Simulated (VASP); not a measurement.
# TiBe2 (Fd-3m) in VASP: further runs

Runs on TiBe2. Level: PBEsol. Tasks: relaxation of cell and atoms.

All numbers are computed with VASP 6.6.1; they aren't measurements. Logs are shortened: lines on timing, memory, paths and dates and some standing lists are left out, and cuts for length are marked.

### Step 1. The cell of the first run

Symmetry: Fd-3m, No. 227, cubic system. Conventional cell: a = 6.438 Å, b = 6.438 Å, c = 6.438 Å, α = 90.00°, β = 90.00°, γ = 90.00°. Ti (site symmetry -43m) has 12 Be at 2.67 Å and 4 Ti at 2.79 Å within 3.5 Å. Be (site symmetry -3m) has 6 Be at 2.28 Å and 6 Ti at 2.67 Å within 3.0 Å.

### Step 2. Relaxation of cell and atoms, PBEsol, target pressure 10 GPa, at which the enthalpy is minimised

Contents of INCAR:

```
PREC = Accurate ; ENCUT = 600
EDIFF = 1E-6 ; ISMEAR = 1
SIGMA = 0.1 ; LREAL = F
LASPH = T ; NELM = 100
ALGO = Normal ; ISIF = 3
LWAVE = F ; LCHARG = F
GGA = PS ; IBRION = 2
NSW = 60 ; EDIFFG = -0.005
PSTRESS = 100.0
```

Contents of KPOINTS:

```
regular mesh
0
Gamma
  7 7 7
```

Contents of POSCAR:

```
TiBe2
1.0
    0.0000000000      3.2188600000      3.2188600000
    3.2188600000      0.0000000000      3.2188600000
    3.2188600000      3.2188600000      0.0000000000
Ti Be
2 4
Direct
    0.2500000000      0.2500000000      0.2500000000
    0.0000000000      0.0000000000      0.0000000000
    0.6250000000      0.1250000000      0.6250000000
    0.6250000000      0.6250000000      0.1250000000
    0.1250000000      0.6250000000      0.6250000000
    0.6250000000      0.6250000000      0.6250000000
```

Potentials or basis: VASP PAW PBE potentials, release 64 (Ti_sv, Be).

Command:

```
$ cat potpaw_PBE.64/Ti_sv/POTCAR potpaw_PBE.64/Be/POTCAR > POTCAR
$ mpirun -np 1 vasp_std > vasp.out
```

OUTCAR:

```text
PREC = Accurate
   ENCUT = 600
   EDIFF = 1E-6
   ISMEAR = 1
   LREAL = F
   LASPH = T
   NELM = 100
   ISIF = 3
   GGA = PS
   IBRION = 2
   NSW = 60
   EDIFFG = -0.005
   PSTRESS = 100.0

 ion  position               nearest neighbor table
   1  0.250  0.250  0.250-   2 2.79   2 2.79   2 2.79   2 2.79
   2  0.000  0.000  0.000-   1 2.79   1 2.79   1 2.79   1 2.79
   3  0.625  0.125  0.625-   6 2.28   4 2.28   4 2.28   5 2.28   6 2.28   5 2.28
   4  0.625  0.625  0.125-   6 2.28   3 2.28   5 2.28   6 2.28   3 2.28   5 2.28
   5  0.125  0.625  0.625-   6 2.28   4 2.28   3 2.28   3 2.28   4 2.28   6 2.28
   6  0.625  0.625  0.625-   3 2.28   4 2.28   5 2.28   4 2.28   3 2.28   5 2.28

  LATTYP: Found a face centered cubic cell.
 ALAT       =     6.4377200000

  Lattice vectors:

 A1 = (   0.0000000000,   3.2188600000,   3.2188600000)
 A2 = (   3.2188600000,   0.0000000000,   3.2188600000)
 A3 = (   3.2188600000,   3.2188600000,   0.0000000000)

Analysis of symmetry for initial positions (statically):
=====================================================================
 Subroutine PRICEL returns:
 Original cell was already a primitive cell.

 Routine SETGRP: Setting up the symmetry group for a
 face centered cubic supercell.

 Subroutine GETGRP returns: Found 48 space group operations
 (whereof 24 operations were pure point group operations)
 out of a pool of 48 trial point group operations.

The static configuration has the point symmetry T_d .
 The point group associated with its full space group is O_h .

Analysis of symmetry for dynamics (positions and initial velocities):
=====================================================================
 Subroutine PRICEL returns:
 Original cell was already a primitive cell.

 Routine SETGRP: Setting up the symmetry group for a
 face centered cubic supercell.

 Subroutine GETGRP returns: Found 48 space group operations
 (whereof 24 operations were pure point group operations)
 out of a pool of 48 trial point group operations.

The dynamic configuration has the point symmetry T_d .
 The point group associated with its full space group is O_h .

 Subroutine INISYM returns: Found 48 space group operations
 (whereof 24 operations are pure point group operations),
 and found     1 'primitive' translations

----------------------------------------------------------------------------------------

                                     Primitive cell

  volume of cell :      66.7016

  direct lattice vectors                    reciprocal lattice vectors
     0.000000000  3.218860000  3.218860000    -0.155334497  0.155334497  0.155334497
     3.218860000  0.000000000  3.218860000     0.155334497 -0.155334497  0.155334497
     3.218860000  3.218860000  0.000000000     0.155334497  0.155334497 -0.155334497

  length of vectors
     4.552155467  4.552155467  4.552155467     0.269047242  0.269047242  0.269047242

  position of ions in fractional coordinates (direct lattice)
     0.250000000  0.250000000  0.250000000
     0.000000000  0.000000000  0.000000000
     0.625000000  0.125000000  0.625000000
     0.625000000  0.625000000  0.125000000
     0.125000000  0.625000000  0.625000000
     0.625000000  0.625000000  0.625000000

  ion indices of the primitive-cell ions
   primitive index   ion index
                 1           1
                 2           2
                 3           3
                 4           4
                 5           5
                 6           6

----------------------------------------------------------------------------------------

 KPOINTS: regular mesh

Automatic generation of k-mesh.
 Grid dimensions read from file:
 generate k-points for:    7    7    7

 Generating k-lattice:

  Cartesian coordinates                     Fractional coordinates (reciprocal lattice)
    -0.022190642  0.022190642  0.022190642     0.142857143  0.000000000  0.000000000
     0.022190642 -0.022190642  0.022190642     0.000000000  0.142857143  0.000000000
[... 46 lines left out ...]
   LHFCALC =     F    Hartree Fock is set to
   AEXX    =    0.0000 exact exchange contribution
   IVDW    =     0    specifies the selected vdW correction
   LEPSILON=     F    determine dielectric tensor
   LRPA    =     F    only Hartree local field effects (RPA)
 conjugate gradient relaxation of ions
 non-spin polarized calculation
 Methfessel and Paxton  Order N= 1 SIGMA  =   0.10
  energy-cutoff  :      600.00
  volume of cell :       66.70
 maximum number of plane-waves:      2243
   NGX = 19   NGY = 19   NGZ = 19

--------------------------------------- Ionic step        1  -------------------------------------------

 number of electron      32.0000007 magnetization

 Free energy of the ion-electron system (eV)
  ---------------------------------------------------
  ext. energy  EPLUGINS =         0.00000000
  ---------------------------------------------------
  free energy    TOTEN  =       -33.65680795 eV

  energy without entropy =      -33.65113568  energy(sigma->0) =      -33.65491719

------------------------ aborting loop because EDIFF is reached ----------------------------------------

  FORCE on cell =-STRESS in cart. coord.  units (eV):
  Direction    XX          YY          ZZ          XY          YZ          ZX
  --------------------------------------------------------------------------------------
  -------------------------------------------------------------------------------------
  Total       -1.5587345     -1.5587345     -1.5587345      0.0000000      0.0000000      0.0000000
  in kB      -37.4409155    -37.4409155    -37.4409155      0.0000000      0.0000000      0.0000000
  external PRESSURE =    -137.4409155 kB  Pullay stress =     100.0000000 kB

 VOLUME and BASIS-vectors are now :
 -----------------------------------------------------------------------------
  energy-cutoff  :      600.00
  volume of cell :       66.70
      direct lattice vectors                 reciprocal lattice vectors
     0.000000000  3.218860000  3.218860000    -0.155334497  0.155334497  0.155334497
     3.218860000  0.000000000  3.218860000     0.155334497 -0.155334497  0.155334497
     3.218860000  3.218860000  0.000000000     0.155334497  0.155334497 -0.155334497
[... 54 lines left out ...]
  FREE ENERGIE OF THE ION-ELECTRON SYSTEM (eV)
  ---------------------------------------------------
  free  energy   TOTEN  =       -33.3488898355 eV

  energy  without entropy=      -33.3516030476  energy(sigma->0) =      -33.34979424

  enthalpy is  TOTEN    =       -29.7342788192 eV   P V=        3.6146110164

--------------------------------------- Ionic step        3  -------------------------------------------

 number of electron      31.9999995 magnetization

 Free energy of the ion-electron system (eV)
  ---------------------------------------------------
  ext. energy  EPLUGINS =         0.00000000
  ---------------------------------------------------
  free energy    TOTEN  =       -33.55216588 eV

  energy without entropy =      -33.55321782  energy(sigma->0) =      -33.55251653

 E-fermi :   7.7156     XC(G=0): -11.5636

 val. band max:        7.7088666556   @ k =   0.4286   0.0000   0.0000
 cond. band min:       7.7599903756   @ k =   0.1429   0.1429   0.0000
 fundamental gap:      0.0511237201
 Fermi energy:         7.7155759919

 k-point     1 :       0.0000    0.0000    0.0000
  band No.  band energies     occupation
      1     -48.2463      2.00000
      2     -48.0482      2.00000
      3     -24.7278      2.00000
      4     -24.7278      2.00000
      5     -24.7278      2.00000
      6     -24.3752      2.00000
[... 12 lines left out ...]
     19      11.0668      0.00000
     20      11.0668      0.00000
[... 457 lines left out ...]
 POSITION                                       TOTAL-FORCE (eV/Angst)
 -----------------------------------------------------------------------------------
      1.55650      1.55650      1.55650        -0.000000     -0.000000     -0.000000
      0.00000      0.00000      0.00000         0.000000      0.000000      0.000000
      2.33475      3.89125      2.33475         0.000000     -0.000000     -0.000000
      2.33475      2.33475      3.89125         0.000000     -0.000000     -0.000000
      3.89125      2.33475      2.33475         0.000000     -0.000000     -0.000000
      3.89125      3.89125      3.89125         0.000000     -0.000000     -0.000000
 -----------------------------------------------------------------------------------
    total drift:                                0.000000     -0.000000      0.000000

  FREE ENERGIE OF THE ION-ELECTRON SYSTEM (eV)
  ---------------------------------------------------
  free  energy   TOTEN  =       -33.5521658797 eV

  energy  without entropy=      -33.5532178178  energy(sigma->0) =      -33.55251653

  enthalpy is  TOTEN    =       -29.7863761091 eV   P V=        3.7657897707

 reached required accuracy - stopping structural energy minimisation
```

Run time: 46 s. Hardware: 1 thread of Intel Xeon 6975P-C (Granite Rapids), shared host; peak memory 0.22 GiB.

What came out:

```
Free energy                                                : -33.5522 eV
Relaxed volume                                             : 10.06 Å³/atom
Relaxed cell                                               : a = 4.402 Å, b = 4.402 Å, c = 4.402 Å, α = 60.00°, β = 60.00°, γ = 60.00°
Space group after relaxing (to 0.1 Å)                      : Fd-3m (No. 227)
Energy change on relaxing (the run minimises the enthalpy) : +17.4 meV/atom
Ionic steps                                                : 3
Pressure after relaxing                                    : 10.0 GPa
Band gap on the k mesh                                     : zero (bands 16 and 17 overlap by 0.96 eV)
```

The path:
```tsv
step	energy change (eV)	largest force (eV/Å)	pressure (GPa)	volume (Å³)
1	0.0000	0.0000	-3.74	66.70
2	0.3079	0.0000	17.10	57.91
3	0.1046	0.0000	10.01	60.33
```

Final structure:
```
Ti Be
1.0
     0.00000    3.11300    3.11300
     3.11300    0.00000    3.11300
     3.11300    3.11300    0.00000
Ti Be
2 4
Cartesian
  1.5565 1.5565 1.5565
  0.0000 0.0000 0.0000
  2.3347 3.8912 2.3347
  2.3347 2.3347 3.8912
  3.8912 2.3347 2.3347
  3.8912 3.8912 3.8912
```

Caveat: the cell is relaxed towards a set pressure, so the run minimises the enthalpy, not the energy; the PAW data sets were made with another functional, which shifts forces and pressure a little.

### Step 3. Relaxation of cell and atoms, PBEsol, target pressure 20 GPa, at which the enthalpy is minimised

Contents of INCAR:

```
PREC = Accurate
ENCUT = 600
EDIFF = 1E-7
ISMEAR = 1
SIGMA = 0.1
LREAL = F
LASPH = T
NELM = 60
ALGO = Normal
ISIF = 3
LWAVE = F
LCHARG = F
GGA = PS
IBRION = 2
NSW = 60
EDIFFG = -0.005
PSTRESS = 200.0
```

KPOINTS is that of step 2.

POSCAR is that of step 2.

Potentials or basis: VASP PAW PBE potentials, release 64 (Ti_sv, Be).

Command:

```
$ cat potpaw_PBE.64/Ti_sv/POTCAR potpaw_PBE.64/Be/POTCAR > POTCAR
$ mpirun -np 1 vasp_std > vasp.out
```

Wall time 92 s (1 thread of Intel Xeon 6975P-C (Granite Rapids), shared host); peak memory 0.22 GiB.

The run converged. Its results:

```
Free energy                                                : -33.2457 eV
Relaxed volume                                             : 9.50 Å³/atom
Relaxed cell                                               : a = 4.320 Å, b = 4.320 Å, c = 4.320 Å, α = 60.00°, β = 60.00°, γ = 60.00°
Space group after relaxing (to 0.1 Å)                      : Fd-3m (No. 227)
Energy change on relaxing (the run minimises the enthalpy) : +68.5 meV/atom
Ionic steps                                                : 6
Pressure after relaxing                                    : 20.0 GPa
Band gap on the k mesh                                     : zero (bands 16 and 17 overlap by 0.99 eV)
```

The path:
| step | energy change (eV) | largest force (eV/Å) | pressure (GPa) | volume (Å³) |
| --- | --- | --- | --- | --- |
| 1 | 0.0000 | 0.0000 | -3.75 | 66.70 |
| 2 | 1.3314 | 0.0000 | 40.25 | 52.03 |
| 3 | 0.4060 | 0.0000 | 19.86 | 57.06 |
| 4 | 0.4290 | 0.0000 | 20.49 | 56.88 |
| 5 | 0.4013 | 0.0000 | 19.74 | 57.10 |
| 6 | 0.4111 | 0.0000 | 20.00 | 57.02 |

Final structure:
```yaml
crystal:
  lattice:
    - [0.00000, 3.05491, 3.05491]
    - [3.05491, 0.00000, 3.05491]
    - [3.05491, 3.05491, 0.00000]
  atoms:
    - { symbol: Ti, position: [0.25000, 0.25000, 0.25000] }
    - { symbol: Ti, position: [0.00000, 0.00000, 0.00000] }
    - { symbol: Be, position: [0.62500, 0.12500, 0.62500] }
    - { symbol: Be, position: [0.62500, 0.62500, 0.12500] }
    - { symbol: Be, position: [0.12500, 0.62500, 0.62500] }
    - { symbol: Be, position: [0.62500, 0.62500, 0.62500] }
```

Levels at points of the mesh, in eV from the Fermi level:
```csv
k point,band 12,band 13,band 14,band 15,band 16,band 17,band 18,band 19,band 20
"(0.00, 0.00, 0.00)",-2.20,-2.01,-2.01,-2.01,-0.62,-0.62,-0.62,3.56,3.56
```

Caveat: the cell is relaxed towards a set pressure, so the run minimises the enthalpy, not the energy; the PAW data sets were made with another functional, which shifts forces and pressure a little.

### Step 4. Relaxation of cell and atoms, PBEsol, target pressure 30 GPa, at which the enthalpy is minimised

Contents of INCAR:

```
SYSTEM = TiBe2
  ALGO = Normal
  EDIFF = 1E-6
  EDIFFG = -0.005
  ENCUT = 600
  GGA = PS
  IBRION = 2
  ISIF = 3
  ISMEAR = 1
  LASPH = .True.
  LCHARG = .False.
  LREAL = .False.
  LWAVE = .False.
  NELM = 80
  NSW = 60
  PREC = Accurate
  PSTRESS = 300.0
  SIGMA = 0.1
```

Contents of KPOINTS:

```
k-points
0
Gamma
  7 7 7
  0 0 0
```

POSCAR is that of step 3.

Command:

```
$ cat potpaw_PBE.64/Ti_sv/POTCAR potpaw_PBE.64/Be/POTCAR > POTCAR
$ mpirun -np 1 vasp_std > vasp.out
```

Wall time 74 s (1 thread of Intel Xeon 6975P-C (Granite Rapids), shared host); peak memory 0.22 GiB.

It converged, with:

```yaml
Free_energy: -32.8336 eV
Relaxed_volume: 9.06 Å³/atom
Relaxed_cell: a = 4.252 Å, b = 4.252 Å, c = 4.252 Å, α = 60.00°, β = 60.00°, γ = 60.00°
Space_group_after_relaxing_to_0.1_Å: Fd-3m (No. 227)
Energy_change_on_relaxing_the_run_minimises_the_enthalpy: +137.2 meV/atom
Ionic_steps: 5
Pressure_after_relaxing: 29.9 GPa
Band_gap_on_the_k_mesh: zero (bands 16 and 17 overlap by 1.02 eV)
```

Step by step:
```
step  energy change (eV)  largest force (eV/Å)  pressure (GPa)  volume (Å³)
   1              0.0000                0.0000           -3.74        66.70
   2              3.2235                0.0000           72.85        46.56
   3              0.7931                0.0000           29.23        54.52
   4              0.8352                0.0000           30.16        54.29
   5              0.8232                0.0000           29.93        54.36
```

Final structure:
```yaml
crystal:
  lattice:
    - [0.00000, 3.00660, 3.00660]
    - [3.00660, 0.00000, 3.00660]
    - [3.00660, 3.00660, 0.00000]
  atoms:
    - { symbol: Ti, position: [0.25000, 0.25000, 0.25000] }
    - { symbol: Ti, position: [0.00000, 0.00000, 0.00000] }
    - { symbol: Be, position: [0.62500, 0.12500, 0.62500] }
    - { symbol: Be, position: [0.62500, 0.62500, 0.12500] }
    - { symbol: Be, position: [0.12500, 0.62500, 0.62500] }
    - { symbol: Be, position: [0.62500, 0.62500, 0.62500] }
```

Levels at points of the mesh, in eV from the Fermi level:
```
           k point  band 13  band 14  band 15  band 16  band 17  band 18  band 19  band 20
(0.00, 0.00, 0.00)    -2.09    -2.09    -2.09    -0.63    -0.63    -0.63     3.75     3.75
```

Caveat: the cell is relaxed towards a set pressure, so the run minimises the enthalpy, not the energy; the volume moved by over 15 % at a fixed basis, so the end points are rough; the PAW data sets were made with another functional, which shifts forces and pressure a little.

### Step 5. Relaxation of cell and atoms, PBEsol, target pressure 40 GPa, at which the enthalpy is minimised

Contents of INCAR:

```
ALGO = Normal ; EDIFF = 1E-6
EDIFFG = -0.005 ; ENCUT = 600
GGA = PS ; IBRION = 2
ISIF = 3 ; ISMEAR = 1
LASPH = True ; LCHARG = False
LREAL = False ; LWAVE = False
NELM = 100 ; NSW = 60
PREC = Accurate ; PSTRESS = 400.0
SIGMA = 0.1
```

Contents of KPOINTS:

```
k-points
0
Gamma
  7 7 7
```

POSCAR is that of step 4.

Command:

```
$ cat potpaw_PBE.64/Ti_sv/POTCAR potpaw_PBE.64/Be/POTCAR > POTCAR
$ mpirun -np 1 vasp_std > vasp.out
```

Run time: 86 s. Hardware: 1 thread of Intel Xeon 6975P-C (Granite Rapids), shared host; peak memory 0.22 GiB.

It converged, with:

* Free energy: -32.3380 eV
* Relaxed volume: 8.68 Å³/atom
* Relaxed cell: a = 4.192 Å, b = 4.192 Å, c = 4.192 Å, α = 60.00°, β = 60.00°, γ = 60.00°
* Space group after relaxing (to 0.1 Å): Fd-3m (No. 227)
* Energy change on relaxing (the run minimises the enthalpy): +219.8 meV/atom
* Ionic steps: 7
* Pressure after relaxing: 40.0 GPa
* Band gap on the k mesh: zero (bands 16 and 17 overlap by 1.06 eV)

The path:
```
step  energy change (eV)  largest force (eV/Å)  pressure (GPa)  volume (Å³)
   1              0.0000                0.0000           -3.74        66.70
   2              6.2105                0.0000          118.95        41.48
   3              1.2043                0.0000           37.78        52.55
   4              1.3037                0.0000           39.69        52.14
   5              1.3710                0.0000           40.99        51.87
   6              1.2793                0.0000           39.28        52.24
   7              1.3188                0.0000           40.00        52.08
```

Final structure:
```cif
data_structure
_symmetry_space_group_name_H-M 'P 1'
_symmetry_Int_Tables_number 1
_cell_length_a 4.1917
_cell_length_b 4.1917
_cell_length_c 4.1917
_cell_angle_alpha 60.000
_cell_angle_beta 60.000
_cell_angle_gamma 60.000
_cell_volume 52.08
loop_
_atom_site_label
_atom_site_type_symbol
_atom_site_fract_x
_atom_site_fract_y
_atom_site_fract_z
_atom_site_occupancy
Ti1 Ti 0.25000 0.25000 0.25000 1
Ti2 Ti 0.00000 0.00000 0.00000 1
Be1 Be 0.62500 0.12500 0.62500 1
Be2 Be 0.62500 0.62500 0.12500 1
Be3 Be 0.12500 0.62500 0.62500 1
Be4 Be 0.62500 0.62500 0.62500 1
```

Levels at points of the mesh, in eV from the Fermi level:
```csv
k point,band 14,band 15,band 16,band 17,band 18,band 19
"(0.00, 0.00, 0.00)",-2.16,-2.16,-0.64,-0.64,-0.64,3.92
```

Caveat: the cell is relaxed towards a set pressure, so the run minimises the enthalpy, not the energy; the volume moved by over 15 % at a fixed basis, so the end points are rough; the PAW data sets were made with another functional, which shifts forces and pressure a little.

### Step 6. Overview

```tsv
cell	gap on the mesh (eV)	pressure (GPa)
relaxed to 10 GPa	none	10.0
relaxed to 20 GPa	none	20.0
relaxed to 30 GPa	none	29.9
relaxed to 40 GPa	none	40.0
```

Alike in all rows: task relaxation of cell and atoms; level PBEsol; potentials or basis VASP PAW PBE potentials, release 64 (Ti_sv, Be); no spin polarisation; k mesh 7 × 7 × 7; cutoff (eV) 600; smearing methfessel-paxton 0.1 eV.

Caveats: the cell is relaxed towards a set pressure, so the run minimises the enthalpy, not the energy; the PAW data sets were made with another functional, which shifts forces and pressure a little; the volume moved by over 15 % at a fixed basis, so the end points are rough (at least some runs).

Absolute energies hang on the potentials; compare differences alone.
